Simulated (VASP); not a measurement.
## YNi2B2C: structure and properties in VASP

Wanted: the relaxed cell of YNi2B2C and its properties. The steps: magnetic order: ferromagnetic, magnetic order: antiferromagnetic within the cell, magnetic order: antiferromagnetic, q = (0, 0, 1/2), magnetic order: antiferromagnetic, q = (1/2, 1/2, 1/2), magnetic order: antiferromagnetic, q = (1/2, 0, 0), the orders side by side, full relaxation (optB86b-vdW + U), second relaxation, density, ELF and potential (optB86b-vdW + U), bands along the symmetry lines (optB86b-vdW + U), density of states (optB86b-vdW + U), zone-centre phonons (optB86b-vdW + U), volume scan with optB86b-vdW + U, fit for optB86b-vdW + U and bands along the symmetry lines (optB86b-vdW + U + SOC). The start is a computed cell from the Materials Project.

Main program and level: VASP 6.6.1; optB86b-vdW, DFT+U (Ni d 4 eV), spin-polarised from a ferromagnetic start; plane waves and PAW (Y_sv, Ni, B, C), in the first sound run; inputs show where later runs differ.

## 1. The starting structure

Symmetry: I4/mmm, No. 139, tetragonal system. The conventional cell has a = 3.549 Å, b = 3.549 Å, c = 10.373 Å, α = 90.00°, β = 90.00°, γ = 90.00°. Nearest to Y lie 4 C at 2.51 Å and 8 B at 2.92 Å. Nearest to Ni lie 4 B at 2.09 Å. Nearest to B lie 1 C at 1.49 Å and 4 Ni at 2.09 Å and 4 Y at 2.92 Å. Nearest to C lie 2 B at 1.49 Å and 4 Y at 2.51 Å. Farther neighbours are not listed.

## 2. Magnetic order: ferromagnetic

The properties of a magnet depend on its order, so a few collinear patterns are compared first on the cell as listed, beginning with all moments parallel. optB86b-vdW pairs nonlocal correlation with a less repulsive exchange of B86b form. LUSE_VDW switches on a nonlocal correlation term for dispersion. A Hubbard U penalises fractional filling of the localised shell, which semilocal functionals favour.

INCAR

```
SYSTEM = YNi2B2C
PREC = Accurate
ENCUT = 520
EDIFF = 1E-06
NELM = 100
ISMEAR = 0
SIGMA = 0.05
LREAL = .FALSE.
ALGO = Normal
GGA = MK
AGGAC = 0
LUSE_VDW = .TRUE.
PARAM1 = 0.1234
PARAM2 = 1
LASPH = .TRUE.
NBANDS = 31
ISPIN = 2
MAGMOM = 0 1 1 0 0 0
LDAU = .TRUE.
LDAUTYPE = 2
LDAUL = -1 2 -1 -1
LDAUU = 0 4 0 0
LDAUJ = 0 0 0 0
LDAUPRINT = 1
LMAXMIX = 4
LORBIT = 11
LWAVE = .FALSE.
LCHARG = .FALSE.
KPAR = 8
ISIF = 2
```

POSCAR

```
YNi2B2C
1.0
   -3.5487900000      0.0000000000      0.0000000000
    0.0000000000      3.5487900000      0.0000000000
    1.7743950000     -1.7743950000     -5.1862560000
Y Ni B C
1 2 2 1
Direct
    0.5000000000      0.5000000000      0.0000000000
    0.7500000000      0.2500000000      0.5000000000
    0.2500000000      0.7500000000      0.5000000000
    0.8560980000      0.8560980000      0.7121960000
    0.1439020000      0.1439020000      0.2878040000
    0.0000000000      0.0000000000      0.0000000000
```

KPOINTS

```
Automatic mesh
0
Gamma
7 7 7
0 0 0
```

Potentials, in the order of the species: Y_sv, Ni, B and C (PBE family, release 64).

Started as:

```console
> mpirun -np 8 vasp_std
```

Output:

```text
[banner, memory and clock lines left out]
running    8 mpi-ranks, on    1 nodes
 distrk:  each k-point on    1 cores,    8 groups
 distr:  one band on    1 cores,    1 groups

 POSCAR found type information on POSCAR Y NiB C
 POSCAR found :  4 types and       6 ions
|                                                                             |
|           W    W    AA    RRRRR   N    N  II  N    N   GGGG   !!!           |
|           W    W   A  A   R    R  NN   N  II  NN   N  G    G  !!!           |
|           W    W  A    A  R    R  N N  N  II  N N  N  G       !!!           |
|           W WW W  AAAAAA  RRRRR   N  N N  II  N  N N  G  GGG   !            |
|           WW  WW  A    A  R   R   N   NN  II  N   NN  G    G                |
|           W    W  A    A  R    R  N    N  II  N    N   GGGG   !!!           |
|                                                                             |
|     For optimal performance we recommend to set                             |
|       NCORE = 2 up to number-of-cores-per-socket                            |
|     NCORE specifies how many cores store one orbital (NPAR=cpu/NCORE).      |
|     This setting can greatly improve the performance of VASP for DFT.       |
|     The default, NCORE=1 might be grossly inefficient on modern             |
|     multi-core architectures or massively parallel machines. Do your        |
|     Unfortunately you need to use the default for GW and RPA                |
|     calculations (for HF NCORE is supported but not extensively tested      |
|     yet).                                                                   |
|                                                                             |

|                                                                             |
|               ----> ADVICE to this user running VASP <----                  |
|                                                                             |
|     You have switched on vdW-DFT.                                           |
|     This routine was written and supplied by Jiri Klimes. We recommend      |
|     that you carefully read and cite the following publications:            |
|       J. Klimes, D.R. Bowler, A. Michelides                                 |
|          J. Phys.: Cond Matt. 22 022201 (2010)                              |
|       J. Klimes, D.R. Bowler, A. Michelides                                 |
|          Phys. Rev. B. 83, 195131 (2011)                                    |
|     and references therein.                                                 |
|                                                                             |

|                                                                             |
|               ----> ADVICE to this user running VASP <----                  |
|                                                                             |
|     You enforced a specific xc type in the INCAR file but a different       |
|     [... a line on the potential file left out ...]
|     I HOPE YOU KNOW WHAT YOU ARE DOING!                                     |
|                                                                             |

 LDA part: xc-table for (Slater+PW92), standard interpolation
 POSCAR, INCAR and KPOINTS ok, starting setup
 FFT: planning ... GRIDC
 FFT: planning ... GRID_SOFT
 FFT: planning ... GRID
 WAVECAR not read
 entering main loop
       N       E                     dE             d eps       ncg     rms          rms(c)
DAV:   1     0.288959823516E+03    0.28896E+03   -0.18792E+04  4960   0.152E+03
DAV:   2    -0.770132558644E+01   -0.29666E+03   -0.28091E+03  5079   0.354E+02
DAV:   3    -0.353715063768E+02   -0.27670E+02   -0.26814E+02  6660   0.111E+02
DAV:   4    -0.366718270159E+02   -0.13003E+01   -0.12917E+01  6842   0.202E+01
DAV:   5    -0.367066254039E+02   -0.34798E-01   -0.34779E-01  6708   0.310E+00    0.381E+01
DAV:   6    -0.437959535007E+02   -0.70893E+01   -0.11936E+02  6828   0.150E+02    0.404E+01
DAV:   7    -0.284627447926E+02    0.15333E+02   -0.45328E+01  6519   0.977E+01    0.200E+01
DAV:   8    -0.289077445958E+02   -0.44500E+00   -0.83037E+00  7718   0.286E+01    0.167E+01
DAV:   9    -0.287877159822E+02    0.12003E+00   -0.41519E+00  6326   0.261E+01    0.605E+00
DAV:  10    -0.286458399379E+02    0.14188E+00   -0.39816E-01  6725   0.912E+00    0.247E+00
DAV:  11    -0.286225811121E+02    0.23259E-01   -0.77968E-02  7538   0.325E+00    0.130E+00
DAV:  12    -0.286224213286E+02    0.15978E-03   -0.99260E-03  6843   0.636E-01    0.719E-01
DAV:  13    -0.286205447578E+02    0.18766E-02   -0.51437E-03  6839   0.924E-01    0.152E-01
DAV:  14    -0.286206240181E+02   -0.79260E-04   -0.56918E-04  6245   0.173E-01    0.913E-02
DAV:  15    -0.286206395380E+02   -0.15520E-04   -0.88063E-05  7330   0.966E-02    0.431E-02
DAV:  16    -0.286206632517E+02   -0.23714E-04   -0.12388E-04  7522   0.107E-01    0.162E-02
DAV:  17    -0.286206674582E+02   -0.42065E-05   -0.24369E-05  7134   0.341E-02    0.634E-03
DAV:  18    -0.286206678790E+02   -0.42075E-06   -0.17143E-06  3542   0.108E-02
   1 F= -.28620668E+02 E0= -.28619098E+02  d E =-.314004E-02  mag=     0.0006
```

Elapsed: 1.8 min, on 8 MPI ranks of AMD EPYC 7R43, shared host; peak memory 4.3 GiB.

Lines that name or quote the potential files are left out of all logs, and their timing lines are given in words.

Parts of OUTCAR (step 2):

```text
ion  position               nearest neighbor table
   1  0.500  0.500  0.000-   6 2.51   6 2.51   6 2.51   6 2.51   4 2.92   5 2.92   4 2.92   5 2.92
                             4 2.92   5 2.92   5 2.92   4 2.92   3 3.14   2 3.14   3 3.14   3 3.14
   2  0.750  0.250  0.500-   4 2.09   5 2.09   4 2.09   5 2.09   3 2.51   3 2.51   3 2.51   3 2.51
                             1 3.14   1 3.14   1 3.14   1 3.14
   3  0.250  0.750  0.500-   4 2.09   5 2.09   4 2.09   5 2.09   2 2.51   2 2.51   2 2.51   2 2.51
                             1 3.14   1 3.14   1 3.14   1 3.14
   4  0.856  0.856  0.712-   6 1.49   3 2.09   2 2.09   2 2.09   3 2.09   1 2.92   1 2.92   1 2.92
                             1 2.92
   5  0.144  0.144  0.288-   6 1.49   3 2.09   2 2.09   3 2.09   2 2.09   1 2.92   1 2.92   1 2.92
                             1 2.92
   6  0.000  0.000  0.000-   4 1.49   5 1.49   1 2.51   1 2.51   1 2.51   1 2.51

  LATTYP: Found a body centered tetragonal cell.
 ALAT       =     3.5487900000
 C/A-ratio  =     2.9228305986

 Subroutine GETGRP returns: Found 16 space group operations
 (whereof 16 operations were pure point group operations)

The static configuration has the point symmetry D_4h.

 Found     40 irreducible k-points:

   k-points           NKPTS =     40   k-points in BZ     NKDIM =     40   number of bands    NBANDS=     31

   dimension x,y,z NGX =    28 NGY =   28 NGZ =   48
   dimension x,y,z NGXF=    56 NGYF=   56 NGZF=   96

   ENCUT  =  520.0 eV  38.22 Ry    6.18 a.u.   6.60  6.60 10.71*2*pi/ulx,y,z

   NELECT =      41.0000    total number of electrons

 k-points in reciprocal lattice and weights: Automatic mesh
   0.00000000  0.00000000  0.00000000       0.003
   0.14285714  0.00000000 -0.00000000       0.023
   0.28571429  0.00000000  0.00000000       0.023
   0.42857143  0.00000000 -0.00000000       0.023
   0.14285714  0.14285714 -0.00000000       0.023
   0.28571429  0.14285714  0.00000000       0.047
   0.42857143  0.14285714 -0.00000000       0.047
  -0.42857143  0.14285714  0.00000000       0.047
  -0.28571429  0.14285714 -0.00000000       0.047
[...]
0.00000000  0.00000000  0.42857143       0.006
   0.14285714  0.00000000  0.42857143       0.012

atom =   2  type =  2  l = 2

 onsite density matrix

spin component  1

  0.8446 -0.0000  0.0000 -0.0000 -0.0000
 -0.0000  0.8490 -0.0000 -0.0000 -0.0000
  0.0000 -0.0000  0.9070 -0.0000  0.0000
 -0.0000 -0.0000 -0.0000  0.8490 -0.0000
 -0.0000 -0.0000  0.0000 -0.0000  0.8774

spin component  2

  0.8442 -0.0000  0.0000 -0.0000 -0.0000
 -0.0000  0.8489 -0.0000 -0.0000 -0.0000
  0.0000 -0.0000  0.9069 -0.0000  0.0000
 -0.0000 -0.0000 -0.0000  0.8489 -0.0000
 -0.0000 -0.0000  0.0000 -0.0000  0.8773

 occupancies and eigenvectors

  o =  0.8442  v =  0.0000  0.0000  0.0000  0.0000  0.0000  1.0000  0.0000  0.0000  0.0000  0.0000      0.0000  0.0000  0.0000  0.0000  0.0000  0.0000  0.0000  0.0000  0.0000  0.0000
  o =  0.8446  v =  1.0000  0.0000  0.0000  0.0000  0.0000  0.0000  0.0000  0.0000  0.0000  0.0000      0.0000  0.0000  0.0000  0.0000  0.0000  0.0000  0.0000  0.0000  0.0000  0.0000
  o =  0.8489  v =  0.0000  0.0000  0.0000  0.0000  0.0000  0.0000 -0.5714  0.0000 -0.8207 -0.0000      0.0000  0.0000  0.0000  0.0000  0.0000  0.0000  0.0000  0.0000  0.0000  0.0000
  o =  0.8489  v =  0.0000  0.0000  0.0000  0.0000  0.0000  0.0000 -0.8207  0.0000  0.5714  0.0000      0.0000  0.0000  0.0000  0.0000  0.0000  0.0000  0.0000  0.0000  0.0000  0.0000
  o =  0.8490  v =  0.0000 -0.5165  0.0000  0.8563  0.0000  0.0000  0.0000  0.0000  0.0000  0.0000      0.0000  0.0000  0.0000  0.0000  0.0000  0.0000  0.0000  0.0000  0.0000  0.0000
  o =  0.8490  v =  0.0000  0.8563 -0.0000  0.5165 -0.0000  0.0000  0.0000  0.0000  0.0000  0.0000      0.0000  0.0000  0.0000  0.0000  0.0000  0.0000  0.0000  0.0000  0.0000  0.0000
  o =  0.8773  v =  0.0000  0.0000  0.0000  0.0000  0.0000  0.0000 -0.0000  0.0000  0.0000 -1.0000      0.0000  0.0000  0.0000  0.0000  0.0000  0.0000  0.0000  0.0000  0.0000  0.0000
  o =  0.8774  v =  0.0000 -0.0000 -0.0000  0.0000 -1.0000  0.0000  0.0000  0.0000  0.0000  0.0000      0.0000  0.0000  0.0000  0.0000  0.0000  0.0000  0.0000  0.0000  0.0000  0.0000
  o =  0.9069  v =  0.0000  0.0000  0.0000  0.0000  0.0000  0.0000  0.0000  1.0000 -0.0000  0.0000      0.0000  0.0000  0.0000  0.0000  0.0000  0.0000  0.0000  0.0000  0.0000  0.0000
  o =  0.9070  v =  0.0000 -0.0000 -1.0000  0.0000  0.0000  0.0000  0.0000  0.0000  0.0000  0.0000      0.0000  0.0000  0.0000  0.0000  0.0000  0.0000  0.0000  0.0000  0.0000  0.0000

atom =   3  type =  2  l = 2

 onsite density matrix

spin component  1

  0.8446 -0.0000  0.0000 -0.0000  0.0000
 -0.0000  0.8490 -0.0000 -0.0000  0.0000
  0.0000 -0.0000  0.9070 -0.0000 -0.0000
 -0.0000 -0.0000 -0.0000  0.8490 -0.0000
  0.0000  0.0000 -0.0000 -0.0000  0.8774

spin component  2

  0.8442 -0.0000  0.0000 -0.0000  0.0000
 -0.0000  0.8489 -0.0000 -0.0000  0.0000
  0.0000 -0.0000  0.9069 -0.0000 -0.0000
 -0.0000 -0.0000 -0.0000  0.8489 -0.0000
  0.0000  0.0000 -0.0000 -0.0000  0.8773

 occupancies and eigenvectors

  o =  0.8442  v =  0.0000  0.0000  0.0000  0.0000  0.0000  1.0000  0.0000  0.0000  0.0000  0.0000      0.0000  0.0000  0.0000  0.0000  0.0000  0.0000  0.0000  0.0000  0.0000  0.0000
  o =  0.8446  v =  1.0000  0.0000  0.0000  0.0000  0.0000  0.0000  0.0000  0.0000  0.0000  0.0000      0.0000  0.0000  0.0000  0.0000  0.0000  0.0000  0.0000  0.0000  0.0000  0.0000
  o =  0.8489  v =  0.0000  0.0000  0.0000  0.0000  0.0000  0.0000  0.8656 -0.0000  0.5007 -0.0000      0.0000  0.0000  0.0000  0.0000  0.0000  0.0000  0.0000  0.0000  0.0000  0.0000
  o =  0.8489  v =  0.0000  0.0000  0.0000  0.0000  0.0000  0.0000  0.5007  0.0000 -0.8656 -0.0000      0.0000  0.0000  0.0000  0.0000  0.0000  0.0000  0.0000  0.0000  0.0000  0.0000
  o =  0.8490  v =  0.0000  0.9839  0.0000 -0.1788 -0.0000  0.0000  0.0000  0.0000  0.0000  0.0000      0.0000  0.0000  0.0000  0.0000  0.0000  0.0000  0.0000  0.0000  0.0000  0.0000
  o =  0.8490  v =  0.0000  0.1788 -0.0000  0.9839  0.0000  0.0000  0.0000  0.0000  0.0000  0.0000      0.0000  0.0000  0.0000  0.0000  0.0000  0.0000  0.0000  0.0000  0.0000  0.0000
  o =  0.8773  v =  0.0000  0.0000  0.0000  0.0000  0.0000  0.0000  0.0000 -0.0000  0.0000  1.0000      0.0000  0.0000  0.0000  0.0000  0.0000  0.0000  0.0000  0.0000  0.0000  0.0000
  o =  0.8774  v =  0.0000  0.0000 -0.0000 -0.0000  1.0000  0.0000  0.0000  0.0000  0.0000  0.0000      0.0000  0.0000  0.0000  0.0000  0.0000  0.0000  0.0000  0.0000  0.0000  0.0000
  o =  0.9069  v =  0.0000  0.0000  0.0000  0.0000  0.0000  0.0000 -0.0000 -1.0000 -0.0000 -0.0000      0.0000  0.0000  0.0000  0.0000  0.0000  0.0000  0.0000  0.0000  0.0000  0.0000
  o =  0.9070  v =  0.0000  0.0000 -1.0000 -0.0000 -0.0000  0.0000  0.0000  0.0000  0.0000  0.0000      0.0000  0.0000  0.0000  0.0000  0.0000  0.0000  0.0000  0.0000  0.0000  0.0000

 average (electrostatic) potential at core
       1 -33.3422       2 -83.4238       3 -83.4238       4 -26.0391       5 -26.0391
       6 -47.5343

 E-fermi :   6.9131

 spin component 1
 k-point     1 :       0.0000    0.0000    0.0000
  band No.  band energies     occupation
    ...
     18       5.6578      1.00000
     19       6.2110      1.00000
     20       6.2849      1.00000
     21       6.2849      1.00000
     22       6.5073      1.00000
     23       7.4862      0.00000
     24      10.7214      0.00000
     25      10.7591      0.00000
     26      12.2448      0.00000
     27      12.6592      0.00000
    ...

 k-point     2 :       0.1429    0.0000   -0.0000
  band No.  band energies     occupation
    ...
     16       5.0207      1.00000
     17       5.2872      1.00000
     18       5.3329      1.00000
     19       5.6999      1.00000
     20       5.8618      1.00000
     21       7.0153      0.00193
     22       7.4178      0.00000
     23       7.5142      0.00000
     24      10.8231      0.00000
     25      11.5016      0.00000
    ...

 k-point     3 :       0.2857    0.0000    0.0000
  band No.  band energies     occupation
    ...
     16       4.7851      1.00000
     17       4.8966      1.00000
     18       4.9830      1.00000
     19       5.1622      1.00000
     20       5.1672      1.00000
     21       7.5036      0.00000
     22       8.0141      0.00000
     23       8.9232      0.00000
     24       9.9982      0.00000
     25      11.2326      0.00000
    ...

 k-point     4 :       0.4286    0.0000   -0.0000
  band No.  band energies     occupation
    ...
     16       4.5222      1.00000
     17       4.5727      1.00000
     18       4.6049      1.00000
     19       4.7255      1.00000
     20       5.0418      1.00000
     21       7.6923      0.00000
     22       8.7082      0.00000
     23       9.2179      0.00000
     24      10.7590      0.00000
     25      10.8908      0.00000
    ...

 k-point     5 :       0.1429    0.1429   -0.0000
  band No.  band energies     occupation
    ...
     17       5.1489      1.00000
     18       5.2645      1.00000
     19       5.4207      1.00000
     20       6.3436      1.00000
     21       6.8418      0.97818
     22       7.4098      0.00000
     23       8.2092      0.00000
     24      10.7701      0.00000
     25      11.2286      0.00000
     26      11.5509      0.00000
    ...

 k-point     6 :       0.2857    0.1429    0.0000
  band No.  band energies     occupation
    ...
     16       4.6457      1.00000
     17       4.9465      1.00000
     18       5.0155      1.00000
     19       5.2165      1.00000
     20       5.8062      1.00000
     21       7.1852      0.00000
     22       7.5482      0.00000
     23       9.5142      0.00000
     24      10.1051      0.00000
     25      10.7612      0.00000
    ...

Total vdW correction in eV:      5.8981459

  Total       -2.3647802     -2.3647802     -2.8442416      0.0000000      0.0000000     -0.0000000
  in kB      -58.0078566    -58.0078566    -69.7690019      0.0000000      0.0000000     -0.0000000
  external PRESSURE =     -61.9282384 kB  Pullay stress =       0.0000000 kB

  energy-cutoff  :      520.00
  volume of cell :       65.32
      direct lattice vectors                 reciprocal lattice vectors
    -3.548790000  0.000000000  0.000000000    -0.281786186  0.000000000 -0.096408662
     0.000000000  3.548790000  0.000000000     0.000000000  0.281786186 -0.096408662
     1.774395000 -1.774395000 -5.186256000     0.000000000  0.000000000 -0.192817323

 POSITION                                       TOTAL-FORCE (eV/Angst)
 -----------------------------------------------------------------------------------
     -1.77439      1.77439      0.00000        -0.000000      0.000000      0.000000
     -1.77439      0.00000     -2.59313         0.000000      0.000000      0.000000
      0.00000      1.77439     -2.59313        -0.000000     -0.000000     -0.000000
     -1.77440      1.77440     -3.69363        -0.000000      0.000000      0.618437
      0.00000     -0.00000     -1.49263         0.000000     -0.000000     -0.618437
      0.00000      0.00000      0.00000        -0.000000      0.000000      0.000000
 -----------------------------------------------------------------------------------
    total drift:                               -0.000000      0.000000     -0.000000

  FREE ENERGIE OF THE ION-ELECTRON SYSTEM (eV)
  ---------------------------------------------------
  free  energy   TOTEN  =       -28.6206678790 eV

  energy  without entropy=      -28.6175278395  energy(sigma->0) =      -28.61909786

Total vdW correction in eV:      5.8982064

 total charge
# of ion       s       p       d       f       tot
--------------------------------------------------
    1        2.159   6.421   1.078   0.069   9.727
    2        0.504   0.558   8.619   0.000   9.681
    3        0.504   0.558   8.619   0.000   9.681
    4        0.698   1.192   0.000   0.000   1.890
    5        0.698   1.192   0.000   0.000   1.890
    6        0.885   1.672   0.000   0.000   2.556
--------------------------------------------------
tot          5.449  11.592  18.317   0.069  35.426

 magnetization (x)
# of ion       s       p       d       f       tot
--------------------------------------------------
    1       -0.000  -0.000   0.000  -0.000   0.000
    2        0.000  -0.000   0.001   0.000   0.001
    3        0.000  -0.000   0.001   0.000   0.001
    4       -0.000  -0.000   0.000   0.000  -0.000
    5       -0.000  -0.000   0.000   0.000  -0.000
    6       -0.000  -0.000   0.000   0.000  -0.000
--------------------------------------------------
tot         -0.000  -0.000   0.001  -0.000   0.001

[... 6 further parts left out ...]
```

A U on the itinerant d states of such a compound is hard to justify; it moves the bands at the Fermi level. The PAW data sets were made with PBE, which is usual practice but a small mismatch for other functionals. At this level the cell is under a tension of 6.2 GPa, so at these settings it is away from equilibrium.

Numbers from this step:

| Property | Result |
| --- | --- |
| SCF cycles | 18 |
| electrons | 41 |
| bands | 31 |
| irreducible k-points | 40 |
| symmetry operations | 16 |
| free energy (TOTEN) | -28.62 eV |
| energy at zero smearing | -28.62 eV |
| Fermi energy | 6.913 eV |
| pressure | -6.193 GPa |
| moment of the cell, from the last line of the log | 0 μB |
| metallic | yes |

Spin moment in the PAW sphere by atom:

```
atom  spin moment in the PAW sphere (μB)
  Y1                              0.0000
 Ni2                              0.0010
 Ni3                              0.0010
  B4                              0.0000
  B5                              0.0000
  C6                              0.0000
```

(Continued in part 2 of 14.)

[Lines on the potential files, build, host, timing and source positions are cut from VASP's logs without a mark.]

[Logs are printed without paths, hosts, clocks, repeated set-up lines and the standing remarks that a program may print on its own settings, such as how far it seeks lower states.]

[Hosts, paths, dates, database ids (printed as entryN), source tags and the programs' standing remarks are cut or masked in the printed files.]

[A measured line is paired with the nearest computed mode of its activity, which favours agreement.]

[In band tables of VASP the shares of atoms and orbitals are scaled to a sum of 1 inside the atoms' spheres.]
